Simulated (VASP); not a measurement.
# Nb: structure and properties in VASP

Aim: relax Nb with LDA, compute its properties on that cell and hold them against experiment. The steps: relaxing cell and atoms (LDA), second relaxation, single point with fields (LDA), bands along the symmetry lines (LDA), total and projected DOS (LDA), core-level energies (LDA), independent-particle dielectric function (LDA) and band structure (LDA), changed input. Left out of this account: 1 further run (phonons: it ended without a result to show). The start is a cell from a database of measured crystal structures.

Method: LDA; plane waves and PAW (Nb_sv), in VASP 6.6.1.

The experiments to compare with:

For Nb (commercial niobium raw powder with minor carbide and oxide phases), “Metal-Ceramic Beads Based on Niobium and Alumina Produced by Alginate Gelation” (2021, pmc:8509643) gives, by powder XRD, Rietveld refinement: lattice constant a (a of elemental niobium) 3.3058 Å [Commercial niobium powder with minor Nb2C and NbO; possible dissolved interstitial …].

## 1. The starting structure

Before any relaxation, the start is as follows. The structure is cubic, space group Im-3m (No. 229). The conventional cell has a = 3.301 Å, b = 3.301 Å, c = 3.301 Å, α = 90.00°, β = 90.00°, γ = 90.00°. Nearest to Nb lie 8 Nb at 2.86 Å.

As a file:

```xyz
1
Lattice="-1.6506 1.6506 1.6506 1.6506 -1.6506 1.6506 1.6506 1.6506 -1.6506" Properties=species:S:1:pos:R:3 pbc="T T T"
Nb    0.0000    0.0000    0.0000
```

## 2. Relaxing cell and atoms (LDA)

The start need not lie at this functional's minimum. ISIF = 3 frees volume, shape and positions, and EDIFFG sets the threshold on forces and stress at which the search stops. LDA, the lowest rung, knows the local density alone.

Input file INCAR:

```
SYSTEM = Nb
PREC = Accurate
ENCUT = 400
EDIFF = 1E-06
NELM = 100
ISMEAR = 1
SIGMA = 0.2
LREAL = .FALSE.
ALGO = Normal
GGA = CA
NBANDS = 12
LASPH = .TRUE.
LORBIT = 11
LWAVE = .FALSE.
LCHARG = .FALSE.
KPAR = 2
IBRION = 2
NSW = 60
ISIF = 3
EDIFFG = -0.01
```

Input file POSCAR:

```
Nb
1.0
   -1.6506050000      1.6506050000      1.6506050000
    1.6506050000     -1.6506050000      1.6506050000
    1.6506050000      1.6506050000     -1.6506050000
Nb
1
Direct
    0.0000000000      0.0000000000      0.0000000000
```

Input file KPOINTS:

```
Automatic mesh
0
Gamma
9 9 9
0 0 0
```

PAW data sets: Nb_sv (LDA family, release 64).

Launch:

```sh
$ mpirun -np 2 vasp_std
```

What it wrote:

```text
[banner, memory and clock lines left out]
running    2 mpi-ranks, on    1 nodes
 distrk:  each k-point on    1 cores,    2 groups
 distr:  one band on    1 cores,    1 groups

 POSCAR found type information on POSCAR Nb
 POSCAR found :  1 types and       1 ions
 LDA part: xc-table for (Slater(with rela. corr.)+CA(PZ))
 , standard interpolation
 POSCAR, INCAR and KPOINTS ok, starting setup
 FFT: planning ... GRIDC
 FFT: planning ... GRID_SOFT
 FFT: planning ... GRID
 WAVECAR not read
 entering main loop
       N       E                     dE             d eps       ncg     rms          rms(c)
DAV:   1     0.961036894282E+02    0.96104E+02   -0.63832E+03   856   0.898E+02
DAV:   2    -0.761139789786E+01   -0.10372E+03   -0.10001E+03   916   0.346E+02
DAV:   3    -0.115109643034E+02   -0.38996E+01   -0.37119E+01  1224   0.581E+01
DAV:   4    -0.116966100818E+02   -0.18565E+00   -0.18437E+00  1176   0.115E+01
DAV:   5    -0.117027563503E+02   -0.61463E-02   -0.61447E-02  1236   0.174E+00    0.737E+00
DAV:   6    -0.112927226921E+02    0.41003E+00   -0.59221E-01  1360   0.948E+00    0.257E+00
DAV:   7    -0.112381059424E+02    0.54617E-01   -0.16715E-01  1396   0.487E+00    0.845E-01
DAV:   8    -0.112399353767E+02   -0.18294E-02   -0.94810E-03  1024   0.124E+00    0.582E-02
DAV:   9    -0.112399738236E+02   -0.38447E-04   -0.62386E-04  1432   0.242E-01    0.253E-02
DAV:  10    -0.112399778390E+02   -0.40154E-05   -0.10764E-05  1052   0.347E-02    0.118E-02
DAV:  11    -0.112399753622E+02    0.24768E-05   -0.30214E-06  1068   0.259E-02    0.228E-03
DAV:  12    -0.112399753280E+02    0.34151E-07   -0.70870E-08   604   0.395E-03
   1 F= -.11239975E+02 E0= -.11239562E+02  d E =-.112400E+02
 curvature:   0.00 expect dE= 0.000E+00 dE for cont linesearch  0.000E+00
 trial: gam= 0.00000 g(F)=  0.181E-63 g(S)=  0.170E+00 ort = 0.000E+00 (trialstep = 0.100E+01)
 search vector abs. value=  0.170E+00
 bond charge predicted
       N       E                     dE             d eps       ncg     rms          rms(c)
DAV:   1    -0.146196106072E+02   -0.33796E+01   -0.10273E+02  1120   0.151E+02    0.177E+01
DAV:   2    -0.115171747688E+02    0.31024E+01   -0.65061E+00  1192   0.358E+01    0.483E+00
DAV:   3    -0.110132133137E+02    0.50396E+00   -0.27740E+00  1420   0.188E+01    0.391E+00
DAV:   4    -0.110916656008E+02   -0.78452E-01   -0.98150E-02  1220   0.346E+00    0.145E+00
DAV:   5    -0.111461198928E+02   -0.54454E-01   -0.25535E-01  1376   0.379E+00    0.720E-01
DAV:   6    -0.111404820893E+02    0.56378E-02   -0.87302E-03  1196   0.988E-01    0.142E-01
DAV:   7    -0.111405204976E+02   -0.38408E-04   -0.51521E-03  1380   0.590E-01    0.134E-02
DAV:   8    -0.111405243541E+02   -0.38565E-05   -0.47085E-05  1036   0.636E-02    0.554E-03
DAV:   9    -0.111405242484E+02    0.10573E-06   -0.20977E-06   916   0.245E-02
   2 F= -.11140524E+02 E0= -.11140678E+02  d E =0.994511E-01
[...]
3 F= -.11269854E+02 E0= -.11270001E+02  d E =-.298792E-01
 curvature:  -0.15 expect dE=-0.462E-04 dE for cont linesearch -0.462E-04
 ZBRENT: interpolating
 opt :   0.3420  next Energy=   -11.269898 (dE=-0.299E-01)
 bond charge predicted
       N       E                     dE             d eps       ncg     rms          rms(c)
DAV:   1    -0.112704237795E+02   -0.56916E-03   -0.14928E-02  1088   0.181E+00    0.194E-01
DAV:   2    -0.112699389638E+02    0.48482E-03   -0.11194E-03  1284   0.453E-01    0.534E-02
DAV:   3    -0.112698817332E+02    0.57231E-04   -0.39682E-04  1496   0.210E-01    0.363E-02
DAV:   4    -0.112698929069E+02   -0.11174E-04   -0.85970E-06  1136   0.308E-02    0.177E-02
DAV:   5    -0.112699032209E+02   -0.10314E-04   -0.28808E-05  1420   0.370E-02    0.687E-03
DAV:   6    -0.112699028808E+02    0.34011E-06   -0.64253E-07   664   0.975E-03
   4 F= -.11269903E+02 E0= -.11270072E+02  d E =-.299276E-01
 curvature:  -0.14 expect dE=-0.363E-06 dE for cont linesearch -0.363E-06
 trial: gam=-0.00387 g(F)=  0.438E-58 g(S)=  0.256E-05 ort = 0.658E-03 (trialstep = 0.868E+00)
 search vector abs. value=  0.139E-09
 reached required accuracy - stopping structural energy minimisation
```

The job ended after 4.8 s (2 MPI ranks of Intel Xeon 6975P-C (Granite Rapids), shared host; peak memory 0.23 GiB).

The logs omit lines about the potential files and the build; timing stands in the text.

From OUTCAR (step 2):

```text
ion  position               nearest neighbor table
   1  0.000  0.000  0.000-

  LATTYP: Found a body centered cubic cell.
 ALAT       =     3.3012100000

 Subroutine GETGRP returns: Found 48 space group operations
 (whereof 48 operations were pure point group operations)

The static configuration has the point symmetry O_h .

 Found     35 irreducible k-points:

   k-points           NKPTS =     35   k-points in BZ     NKDIM =     35   number of bands    NBANDS=     12

   dimension x,y,z NGX =    20 NGY =   20 NGZ =   20
   dimension x,y,z NGXF=    40 NGYF=   40 NGZF=   40

   ENCUT  =  400.0 eV  29.40 Ry    5.42 a.u.   4.66  4.66  4.66*2*pi/ulx,y,z

   NELECT =      13.0000    total number of electrons

 k-points in reciprocal lattice and weights: Automatic mesh
   0.00000000  0.00000000  0.00000000       0.001
   0.11111111  0.00000000  0.00000000       0.016
   0.22222222  0.00000000  0.00000000       0.016
   0.33333333  0.00000000  0.00000000       0.016
   0.44444444  0.00000000  0.00000000       0.016
   0.11111111  0.11111111  0.00000000       0.033
   0.22222222  0.11111111  0.00000000       0.066
   0.33333333  0.11111111  0.00000000       0.066
   0.44444444  0.11111111  0.00000000       0.033
[...]
-0.44444444 -0.44444444  0.33333333       0.011
  -0.44444444  0.44444444  0.44444444       0.008

 average (electrostatic) potential at core
       1 -75.7267

 E-fermi :  11.8056

 k-point     1 :       0.0000    0.0000    0.0000
  band No.  band energies     occupation
      1     -42.2144      2.00000
      2     -17.5346      2.00000
      3     -17.5346      2.00000
      4     -17.5346      2.00000
      5       5.7873      2.00000
      6      12.1086     -0.05397
      7      12.1086     -0.05397
      8      12.1086     -0.05397
      9      15.2021     -0.00000
     10      15.2021     -0.00000
    ...

 k-point     2 :       0.1111    0.0000    0.0000
  band No.  band energies     occupation
    ...
      2     -17.7415      2.00000
      3     -17.5968      2.00000
      4     -17.5367      2.00000
      5       6.3150      2.00000
      6      11.7849      1.17425
      7      12.0075     -0.05218
      8      12.6312     -0.00000
      9      14.7723     -0.00000
     10      15.2059     -0.00000
     11      26.5874      0.00000
    ...

 k-point     3 :       0.2222    0.0000    0.0000
  band No.  band energies     occupation
    ...
      3     -17.7512      2.00000
      4     -17.5422      2.00000
      5       7.5146      2.00000
      6      11.0692      2.00000
      7      11.6716      1.89792
      8      14.1179     -0.00000
      9      14.5792     -0.00000
     10      15.3067     -0.00000
     11      26.7470      0.00000
     12      28.6393      0.00000

  Total       -0.0042022     -0.0042022     -0.0042022     -0.0000000     -0.0000000     -0.0000000
  in kB       -0.3950756     -0.3950756     -0.3950756     -0.0000000     -0.0000000     -0.0000000
  external PRESSURE =      -0.3950756 kB  Pullay stress =       0.0000000 kB

  energy-cutoff  :      400.00
  volume of cell :       17.04
      direct lattice vectors                 reciprocal lattice vectors
    -1.621125461  1.621125461  1.621125461     0.000000000  0.308427702  0.308427702
     1.621125461 -1.621125461  1.621125461     0.308427702  0.000000000  0.308427702
     1.621125461  1.621125461 -1.621125461     0.308427702  0.308427702  0.000000000

 POSITION                                       TOTAL-FORCE (eV/Angst)
 -----------------------------------------------------------------------------------
     -1.62113      1.62113      1.62113         0.000000     -0.000000      0.000000
 -----------------------------------------------------------------------------------
    total drift:                               -0.000000     -0.000000      0.000000

  FREE ENERGIE OF THE ION-ELECTRON SYSTEM (eV)
  ---------------------------------------------------
  free  energy   TOTEN  =       -11.2699028808 eV

  energy  without entropy=      -11.2704093647  energy(sigma->0) =      -11.27007171

 reached required accuracy - stopping structural energy minimisation

 total charge
# of ion       s       p       d       tot
------------------------------------------
    1        2.232   6.001   2.615  10.847

[... 3 further parts left out ...]
```

This run has no spin polarisation. Its electron count is odd, so without a moment it is a metal by construction. The k-mesh is coarse for a metal. The run keeps the 48 symmetry operations of its start, so it cannot find a distortion of lower symmetry.

Step by step:

```csv
step,energy less that of the first step (eV),largest force (eV/Å),pressure (GPa),volume (Å³)
1,0.0000,0.0000,-9.64,17.99
2,0.0995,0.0000,26.20,15.31
3,-0.0299,0.0000,-0.43,17.07
4,-0.0299,0.0000,-0.04,17.04
```

```csv
"conventional cell, symmetrised",before,after,change
a (Å),3.301,3.242,-1.8 %
b (Å),3.301,3.242,-1.8 %
c (Å),3.301,3.242,-1.8 %
volume (Å³/atom),17.99,17.04,-5.3 %
```

Final coordinates:

```
Nb
1.0
    -1.62113    1.62113    1.62113
     1.62113   -1.62113    1.62113
     1.62113    1.62113   -1.62113
Nb
1
Cartesian
  0.0000 0.0000 0.0000
```

Numbers from this step:

| Item | Value |
| --- | --- |
| electrons | 13 |
| bands | 12 |
| irreducible k-points | 35 |
| symmetry operations | 48 |
| free energy (TOTEN) | -11.27 eV |
| energy at zero smearing | -11.27 eV |
| Fermi energy | 11.81 eV |
| pressure | -0.03951 GPa |
| metallic | yes |
| SCF cycles over all ionic steps | 37 |

It ends with forces that vanish by symmetry and a pressure of -0.04 GPa. The volume lies -5.3 % from that of the database's start, which holds the thermal and zero-point expansion of its experiment. LDA is known to overbind.

## 3. Second relaxation

A relaxation keeps the plane waves of the cell it began with, so it is repeated from the new cell, on a basis made for it. The mesh changes with the cell too.

INCAR is that of step 2.

Input file POSCAR:

```
Nb
1.0
   -1.6211254612      1.6211254612      1.6211254612
    1.6211254612     -1.6211254612      1.6211254612
    1.6211254612      1.6211254612     -1.6211254612
Nb
1
Direct
    0.0000000000      0.0000000000      0.0000000000
```

Input file KPOINTS:

```
Automatic mesh
0
Gamma
10 10 10
0 0 0
```

Launch:

```sh
$ mpirun -np 2 vasp_std
```

What it wrote:

```text
[... set-up lines as in an earlier step ...]
 entering main loop
       N       E                     dE             d eps       ncg     rms          rms(c)
DAV:   1     0.974026052992E+02    0.97403E+02   -0.64708E+03  1136   0.914E+02
DAV:   2    -0.780448146250E+01   -0.10521E+03   -0.10137E+03  1304   0.352E+02
DAV:   3    -0.114366138154E+02   -0.36321E+01   -0.34710E+01  1664   0.571E+01
DAV:   4    -0.116305031513E+02   -0.19389E+00   -0.19227E+00  1512   0.114E+01
DAV:   5    -0.116374583032E+02   -0.69552E-02   -0.69416E-02  1676   0.208E+00    0.796E+00
DAV:   6    -0.112722509885E+02    0.36521E+00   -0.53701E-01  1828   0.918E+00    0.286E+00
DAV:   7    -0.112274213081E+02    0.44830E-01   -0.15289E-01  1852   0.473E+00    0.818E-01
DAV:   8    -0.112301329939E+02   -0.27117E-02   -0.98015E-03  1396   0.124E+00    0.360E-02
DAV:   9    -0.112301502884E+02   -0.17295E-04   -0.54675E-04  1732   0.213E-01    0.266E-02
DAV:  10    -0.112301534653E+02   -0.31769E-05   -0.15025E-05  1492   0.346E-02    0.151E-02
DAV:  11    -0.112301498626E+02    0.36028E-05   -0.40379E-06  1396   0.319E-02    0.242E-03
DAV:  12    -0.112301498212E+02    0.41374E-07   -0.60895E-08   792   0.361E-03
   1 F= -.11230150E+02 E0= -.11229106E+02  d E =-.112301E+02
 curvature:   0.00 expect dE= 0.000E+00 dE for cont linesearch  0.000E+00
 trial: gam= 0.00000 g(F)=  0.610E-62 g(S)=  0.450E-03 ort = 0.000E+00 (trialstep = 0.100E+01)
 search vector abs. value=  0.450E-03
 bond charge predicted
       N       E                     dE             d eps       ncg     rms          rms(c)
DAV:   1    -0.112392034884E+02   -0.90536E-02   -0.26444E-01  1504   0.753E+00    0.830E-01
DAV:   2    -0.112306028631E+02    0.86006E-02   -0.19271E-02  1660   0.186E+00    0.227E-01
DAV:   3    -0.112295990670E+02    0.10038E-02   -0.68501E-03  2020   0.869E-01    0.150E-01
DAV:   4    -0.112298009238E+02   -0.20186E-03   -0.16653E-04  1612   0.128E-01    0.713E-02
DAV:   5    -0.112299717224E+02   -0.17080E-03   -0.48809E-04  1952   0.152E-01    0.298E-02
DAV:   6    -0.112299654410E+02    0.62814E-05   -0.13144E-05  1388   0.422E-02    0.240E-03
DAV:   7    -0.112299656418E+02   -0.20084E-06   -0.39303E-06  1776   0.143E-02
   2 F= -.11229966E+02 E0= -.11228955E+02  d E =0.184179E-03
 trial-energy change:    0.000184  1 .order    0.000180   -0.000450    0.000809
 step:   0.3523(harm=  0.3573)  dis= 0.00000  next Energy=   -11.230229 (dE=-0.790E-04)
 bond charge predicted
       N       E                     dE             d eps       ncg     rms          rms(c)
DAV:   1    -0.112341211529E+02   -0.41557E-02   -0.11131E-01  1480   0.488E+00    0.535E-01
DAV:   2    -0.112304839760E+02    0.36372E-02   -0.82594E-03  1660   0.122E+00    0.146E-01
DAV:   3    -0.112300722439E+02    0.41173E-03   -0.28828E-03  2032   0.560E-01    0.951E-02
DAV:   4    -0.112301563218E+02   -0.84078E-04   -0.65013E-05  1588   0.799E-02    0.466E-02
DAV:   5    -0.112302303192E+02   -0.73997E-04   -0.20360E-04  1932   0.970E-02    0.196E-02
DAV:   6    -0.112302282552E+02    0.20640E-05   -0.55394E-06  1296   0.274E-02    0.210E-03
DAV:   7    -0.112302282272E+02    0.27999E-07   -0.73423E-07   980   0.881E-03
   3 F= -.11230228E+02 E0= -.11229194E+02  d E =-.784060E-04
 curvature:  -0.18 expect dE=-0.106E-07 dE for cont linesearch -0.106E-07
 trial: gam=-0.01137 g(F)=  0.223E-62 g(S)=  0.595E-07 ort = 0.517E-05 (trialstep = 0.870E+00)
 search vector abs. value=  0.108E-09
 reached required accuracy - stopping structural energy minimisation
```

It took 3.8 s on 2 MPI ranks; peak memory 0.22 GiB.

Parts of OUTCAR (step 3):

```text
  LATTYP: Found a body centered cubic cell.
 ALAT       =     3.2422509224

The static configuration has the point symmetry O_h .

 Found     47 irreducible k-points:

   k-points           NKPTS =     47   k-points in BZ     NKDIM =     47   number of bands    NBANDS=     12

   dimension x,y,z NGX =    18 NGY =   18 NGZ =   18
   dimension x,y,z NGXF=    36 NGYF=   36 NGZF=   36

   ENCUT  =  400.0 eV  29.40 Ry    5.42 a.u.   4.58  4.58  4.58*2*pi/ulx,y,z

   NELECT =      13.0000    total number of electrons

 E-fermi :  11.8665

 k-point     1 :       0.0000    0.0000    0.0000
  band No.  band energies     occupation
      1     -42.1461      2.00000
      2     -17.4616      2.00000
      3     -17.4616      2.00000
      4     -17.4616      2.00000
      5       5.8322      2.00000
      6      12.1624     -0.05709
      7      12.1624     -0.05709
      8      12.1624     -0.05709
      9      15.2642     -0.00000
     10      15.2642     -0.00000
    ...

 k-point     2 :       0.1000    0.0000    0.0000
  band No.  band energies     occupation
    ...
      2     -17.6324      2.00000
      3     -17.5129      2.00000
      4     -17.4633      2.00000
      5       6.2659      2.00000
      6      11.8947      0.76370
      7      12.0845     -0.06427
      8      12.5888     -0.00000
      9      14.8908     -0.00000
     10      15.2662     -0.00000
     11      26.5727      0.00000
    ...

  Total       -0.0006412     -0.0006412     -0.0006412     -0.0000000     -0.0000000     -0.0000000
  in kB       -0.0604533     -0.0604533     -0.0604533     -0.0000000     -0.0000000     -0.0000000
  external PRESSURE =      -0.0604533 kB  Pullay stress =       0.0000000 kB

  energy-cutoff  :      400.00
  volume of cell :       16.99
      direct lattice vectors                 reciprocal lattice vectors
    -1.619589744  1.619589744  1.619589744     0.000000000  0.308720157  0.308720157
     1.619589744 -1.619589744  1.619589744     0.308720157  0.000000000  0.308720157
     1.619589744  1.619589744 -1.619589744     0.308720157  0.308720157  0.000000000

 POSITION                                       TOTAL-FORCE (eV/Angst)
 -----------------------------------------------------------------------------------
     -0.00000      0.00000      0.00000        -0.000000      0.000000     -0.000000
 -----------------------------------------------------------------------------------
    total drift:                                0.000000      0.000000      0.000000

  FREE ENERGIE OF THE ION-ELECTRON SYSTEM (eV)
  ---------------------------------------------------
  free  energy   TOTEN  =       -11.2302282272 eV

  energy  without entropy=      -11.2271250379  energy(sigma->0) =      -11.22919383

 total charge
# of ion       s       p       d       tot
------------------------------------------
    1        2.229   5.998   2.632  10.860

[... 3 parts as in an earlier step ...]

[... 6 further parts left out ...]
```

Little changed from the start: no atom moved by 0.005 Å and no cell edge by 0.1 %.

Numbers from this step:

* irreducible k-points: 47
* free energy (TOTEN): -11.23 eV
* energy at zero smearing: -11.23 eV
* Fermi energy: 11.87 eV
* pressure: -0.006045 GPa
* SCF cycles over all ionic steps: 26

It ends with forces that vanish by symmetry and a pressure of -0.01 GPa.

(Continued in part 2 of 3.)

[Lines on the potential files, build, host, timing and source positions are cut from VASP's logs without a mark.]

[Logs are printed without paths, hosts, clocks, repeated set-up lines and the standing remarks that a program may print on its own settings, such as how far it seeks lower states.]

[Hosts, paths, dates, database ids (printed as entryN), source tags and the programs' standing remarks are cut or masked in the printed files.]

[A measured line is paired with the nearest computed mode of its activity, which favours agreement.]

[In band tables of VASP the shares of atoms and orbitals are scaled to a sum of 1 inside the atoms' spheres.]
